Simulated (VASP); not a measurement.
# GaIr (R3m) in VASP: notebook

Runs on GaIr. Level: PBEsol. Tasks: single point.

All numbers are computed with VASP 6.6.1; they aren't measurements. Logs are shortened: lines on timing, memory, paths and dates and some standing lists are left out, and cuts for length are marked.

### Step 1. The cell of the first run

The structure is trigonal, space group R3m (No. 160). The conventional cell has a = 4.248 Å, b = 4.248 Å, c = 5.203 Å, α = 90.00°, β = 90.00°, γ = 120.00°. Within 3.1 Å of Ga (site symmetry 3m) lie 8 Ir at 2.29 to 2.91 Å and 6 Ga at 3.00 Å. Ir (site symmetry 3m) has 8 Ga at 2.29 to 2.91 Å and 6 Ir at 3.00 Å within 3.1 Å.

### Step 2. Single point, PBEsol (shortest bond scaled by 0.88)

Input file INCAR:

```
SYSTEM = GaIr
  PREC = Accurate
  ENCUT = 520
  EDIFF = 1E-7
  ISMEAR = -1
  SIGMA = 0.05
  LREAL = .FALSE.
  LASPH = .TRUE.
  NELM = 60
  ALGO = Normal
  ISIF = 2
  LWAVE = .FALSE.
  LCHARG = .FALSE.
  GGA = PS
  NBANDS = 18
```

Input file KPOINTS:

```
regular mesh
0
G
  10 10 10
  0 0 0
```

Input file POSCAR:

```
GaIr
1.0
    3.0040000000      0.0000000000      0.0000000000
    0.0000000000      3.0040000000      0.0000000000
    0.0000000000      0.0000000000      3.0040000000
Ga Ir
1 1
Direct
   -0.0300000000     -0.0300000000     -0.0300000000
    0.5300000000      0.5300000000      0.5300000000
```

Potentials or basis: VASP PAW PBE potentials, release 64 (Ga_d, Ir).

The run is started by

```sh
cat potpaw_PBE.64/Ga_d/POTCAR potpaw_PBE.64/Ir/POTCAR > POTCAR
mpirun -np 1 vasp_std > vasp.out
```

OUTCAR:

```text
SYSTEM = GaIr
   PREC = Accurate
   ENCUT = 520
   EDIFF = 1E-7
   ISMEAR = -1
   LREAL = .FALSE.
   LASPH = .TRUE.
   NELM = 60
   ISIF = 2
   GGA = PS

 ion  position               nearest neighbor table
   1  0.970  0.970  0.970-   2 2.29   2 2.51   2 2.51   2 2.51   2 2.72   2 2.72   2 2.72   2 2.91

   2  0.530  0.530  0.530-   1 2.29   1 2.51   1 2.51   1 2.51   1 2.72   1 2.72   1 2.72   1 2.91

  LATTYP: Found a simple cubic cell.
 ALAT       =     3.0040000000

  Lattice vectors:

 A1 = (   3.0040000000,   0.0000000000,   0.0000000000)
 A2 = (   0.0000000000,   3.0040000000,   0.0000000000)
 A3 = (   0.0000000000,   0.0000000000,   3.0040000000)

Analysis of symmetry for initial positions (statically):
=====================================================================
 Subroutine PRICEL returns:
 Original cell was already a primitive cell.

 Routine SETGRP: Setting up the symmetry group for a
 simple cubic supercell.

 Subroutine GETGRP returns: Found  6 space group operations
 (whereof  6 operations were pure point group operations)
 out of a pool of 48 trial point group operations.

The static configuration has the point symmetry C_3v.

Analysis of symmetry for dynamics (positions and initial velocities):
=====================================================================
 Subroutine PRICEL returns:
 Original cell was already a primitive cell.

 Routine SETGRP: Setting up the symmetry group for a
 simple cubic supercell.

 Subroutine GETGRP returns: Found  6 space group operations
 (whereof  6 operations were pure point group operations)
 out of a pool of 48 trial point group operations.

The dynamic configuration has the point symmetry C_3v.

 Subroutine INISYM returns: Found  6 space group operations
 (whereof  6 operations are pure point group operations),
 and found     1 'primitive' translations

----------------------------------------------------------------------------------------

                                     Primitive cell

  volume of cell :      27.1081

  direct lattice vectors                    reciprocal lattice vectors
     3.004000000  0.000000000  0.000000000     0.332889481  0.000000000  0.000000000
     0.000000000  3.004000000  0.000000000     0.000000000  0.332889481  0.000000000
     0.000000000  0.000000000  3.004000000     0.000000000  0.000000000  0.332889481
[... 74 lines left out ...]
 SYSTEM =  GaIr
   PREC   = accura    normal or accurate (medium, high low for compatibility)
   ISTART =      0    job   : 0-new  1-cont  2-samecut
   ICHARG =      2    charge: 1-file 2-atom 10-const
   ISPIN  =      1    spin polarized calculation?
   LNONCOLLINEAR =      F non collinear calculations
   LSORBIT =      F    spin-orbit coupling
   LASPH  =      T    aspherical Exc in radial PAW
   ENCUT  =  520.0 eV  38.22 Ry    6.18 a.u.   5.59  5.59  5.59*2*pi/ulx,y,z
   NELM   =     60;   NELMIN=  2; NELMDL= -5     # of ELM steps
   EDIFF  = 0.1E-06   stopping-criterion for ELM
   LREAL  =      F    real-space projection
   EDIFFG = 0.1E-05   stopping-criterion for IOM
   NSW    =      0    number of steps for IOM
   IBRION =     -1    ionic relax: 0-MD 1-quasi-New 2-CG
   NFREE  =      0    steps in history (QN), initial steepest desc. (CG)
   ISIF   =      2    stress and relaxation
   ISYM   =      2    0-nonsym 1-usesym 2-fastsym
   POTIM  = 0.5000    time-step for ionic-motion
   TEBEG  =    0.0;   TEEND  =   0.0 temperature during run
   PSTRESS=    0.0 pullay stress
   NELECT =      22.0000    total number of electrons
   NUPDOWN=      -1.0000    fix difference up-down
   EMIN   =  10.00;   EMAX   =-10.00  energy-range for DOS
   EFERMI =   0.00;   METHOD = LEGACY
   ISMEAR =    -1;   SIGMA  =   0.05  broadening in eV -4-tet -1-fermi 0-gaus
   EFERMI_NEDOS =   21; number of points for ismear=-14 and -15
   IALGO  =     38    algorithm
   IMIX   =      4    mixing-type and parameters
     AMIX     =   0.40;   BMIX     =  1.00
     AMIX_MAG =   1.60;   BMIX_MAG =  1.00
  volume/ion in A,a.u.               =      13.55        91.47
  Fermi-wavevector in a.u.,A,eV,Ry     =   1.527035  2.885679 31.726574  2.331837
  Thomas-Fermi vector in A             =   2.634987
   LORBIT       =      0    0 simple, 1 ext, 2 COOP (PROOUT), +10 PAW based schemes
   GGA     = PS    functional components
   LHFCALC =     F    Hartree Fock is set to
   AEXX    =    0.0000 exact exchange contribution
   IVDW    =     0    specifies the selected vdW correction
   LEPSILON=     F    determine dielectric tensor
   LRPA    =     F    only Hartree local field effects (RPA)
 non-spin polarized calculation
  energy-cutoff  :      520.00
  volume of cell :       27.11
 maximum number of plane-waves:       740
 NGX is ok and might be reduce to    24
   NGX = 11   NGY = 11   NGZ = 11

 number of electron      22.0000004 magnetization

 Free energy of the ion-electron system (eV)
  ---------------------------------------------------
  ext. energy  EPLUGINS =         0.00000000
  ---------------------------------------------------
  free energy    TOTEN  =       -13.59225856 eV

  energy without entropy =      -13.58762576  energy(sigma->0) =      -13.58994216

 E-fermi :  10.0178     XC(G=0): -13.6255

 val. band max:        9.9502031701   @ k =   0.5000   0.4000   0.0000
 cond. band min:      10.0453043310   @ k =  -0.3000   0.5000   0.3000
 fundamental gap:      0.0951011609
 Fermi energy:        10.0177693565

 k-point     1 :       0.0000    0.0000    0.0000
  band No.  band energies     occupation
      1      -5.5966      2.00000
      2      -5.5966      2.00000
      3      -5.3843      2.00000
      4      -5.2968      2.00000
      5      -5.2968      2.00000
      6      -3.0652      2.00000
[... 481 lines left out ...]
      5      -5.3111      2.00000
      6       0.1353      2.00000
[... 10 lines left out ...]
     17      25.0350      0.00000
     18      25.5829      0.00000

 [... further k-points ...]
[... 5 lines left out ...]
  --------------------------------------------------------------------------------------
  -------------------------------------------------------------------------------------
  Total        2.4842030      2.4842030      2.4842030      1.4460406      1.4460406      1.4460406
  in kB      146.8242806    146.8242806    146.8242806     85.4655859     85.4655859     85.4655859
  external PRESSURE =     146.8242806 kB  Pullay stress =       0.0000000 kB

 VOLUME and BASIS-vectors are now :
 -----------------------------------------------------------------------------
  energy-cutoff  :      520.00
  volume of cell :       27.11
      direct lattice vectors                 reciprocal lattice vectors
     3.004000000  0.000000000  0.000000000     0.332889481  0.000000000  0.000000000
     0.000000000  3.004000000  0.000000000     0.000000000  0.332889481  0.000000000
     0.000000000  0.000000000  3.004000000     0.000000000  0.000000000  0.332889481

 POSITION                                       TOTAL-FORCE (eV/Angst)
 -----------------------------------------------------------------------------------
      2.91388      2.91388      2.91388         1.718088      1.718088      1.718088
      1.59212      1.59212      1.59212        -1.718088     -1.718088     -1.718088
 -----------------------------------------------------------------------------------
    total drift:                               -0.000094     -0.000094     -0.000105

  FREE ENERGIE OF THE ION-ELECTRON SYSTEM (eV)
  ---------------------------------------------------
  free  energy   TOTEN  =       -13.5922585614 eV

  energy  without entropy=      -13.5876257587  energy(sigma->0) =      -13.58994216
```

OSZICAR:

```text
N       E                     dE             d eps       ncg     rms          rms(c)
DAV:   1     0.136954369031E+03    0.13695E+03   -0.10860E+04  4474   0.216E+03
DAV:   2    -0.508126249955E+01   -0.14204E+03   -0.13592E+03  4180   0.381E+02
DAV:   3    -0.140371097813E+02   -0.89558E+01   -0.88659E+01  4680   0.877E+01
DAV:   4    -0.141668839320E+02   -0.12977E+00   -0.12968E+00  4858   0.106E+01
DAV:   5    -0.141698072548E+02   -0.29233E-02   -0.29231E-02  5274   0.147E+00    0.138E+01
DAV:   6    -0.136926659007E+02    0.47714E+00   -0.14640E+00  4622   0.112E+01    0.455E+00
DAV:   7    -0.136151856389E+02    0.77480E-01   -0.11383E-01  6138   0.711E+00    0.272E+00
DAV:   8    -0.135934441532E+02    0.21741E-01   -0.27287E-02  6160   0.145E+00    0.346E-01
DAV:   9    -0.135922996317E+02    0.11445E-02   -0.25507E-03  5190   0.929E-01    0.531E-02
DAV:  10    -0.135922619486E+02    0.37683E-04   -0.24255E-04  5864   0.209E-01    0.246E-02
DAV:  11    -0.135922578576E+02    0.40910E-05   -0.26355E-05  5714   0.758E-02    0.584E-03
DAV:  12    -0.135922585360E+02   -0.67843E-06   -0.21902E-06  5988   0.153E-02    0.123E-03
DAV:  13    -0.135922585614E+02   -0.25348E-07   -0.31198E-08  2656   0.183E-03
   1 F= -.13592259E+02 E0= -.13589942E+02  d E =-.463280E-02
```

stdout:

```text
POSCAR found type information on POSCAR GaIr
 POSCAR found :  2 types and       2 ions
 scaLAPACK will be used
 -----------------------------------------------------------------------------
|                                                                             |
|                                                                             |
|     You enforced a specific xc type in the INCAR file but a different       |
|     I HOPE YOU KNOW WHAT YOU ARE DOING!                                     |
|                                                                             |
 -----------------------------------------------------------------------------

 LDA part: xc-table for (Slater+PW92), standard interpolation
 POSCAR, INCAR and KPOINTS ok, starting setup
 FFT: planning ... GRIDC
 FFT: planning ... GRID_SOFT
 FFT: planning ... GRID
 WAVECAR not read
 entering main loop
```

Wall time 21 s (1 thread of Intel Xeon 6975P-C (Granite Rapids), shared host); peak memory 0.18 GiB.

What came out:

```
Free energy            : -13.5923 eV
Pressure               : 14.7 GPa
Largest force          : 2.976 eV/Å
Band gap on the k mesh : zero (bands 11 and 12 overlap by 0.84 eV)
```

Forces on the atoms (eV/Å):
```
Ga   1.718  1.718  1.718
Ir  -1.718 -1.718 -1.718
```

Stress tensor (GPa, compression positive):
```
14.68  8.55  8.55
 8.55 14.68  8.55
 8.55  8.55 14.68
```

Levels at points of the mesh, in eV from the Fermi level:
```
           k point  band 7  band 8  band 9  band 10  band 11  band 12  band 13  band 14  band 15  band 16
(0.00, 0.00, 0.00)   -5.44   -5.44   -1.71    -1.56    -1.56     4.16     4.16     4.16     9.14    12.43
(0.50, 0.00, 0.00)   -8.12   -4.99   -3.75    -3.62    -1.46     0.22     8.01     9.56    11.01    11.30
(0.50, 0.50, 0.00)   -5.35   -3.69   -3.43    -2.61    -2.55    -0.26     2.79     3.46     8.97    12.66
(0.50, 0.50, 0.50)   -6.83   -6.83   -1.47    -0.15    -0.15     3.00     3.31     3.31     6.39     7.54
```

Caveat: the cell differs from its parent crystal (shortest bond scaled by 0.88); the cell stands under pressure; the PAW data sets were made with another functional, which shifts forces and pressure a little; spin-orbit coupling is left out, which moves the levels of the heavy elements.

(Continued in part 2 of 2.)

The gap in the log of VASP goes by the Fermi energy; the results here count the filled bands.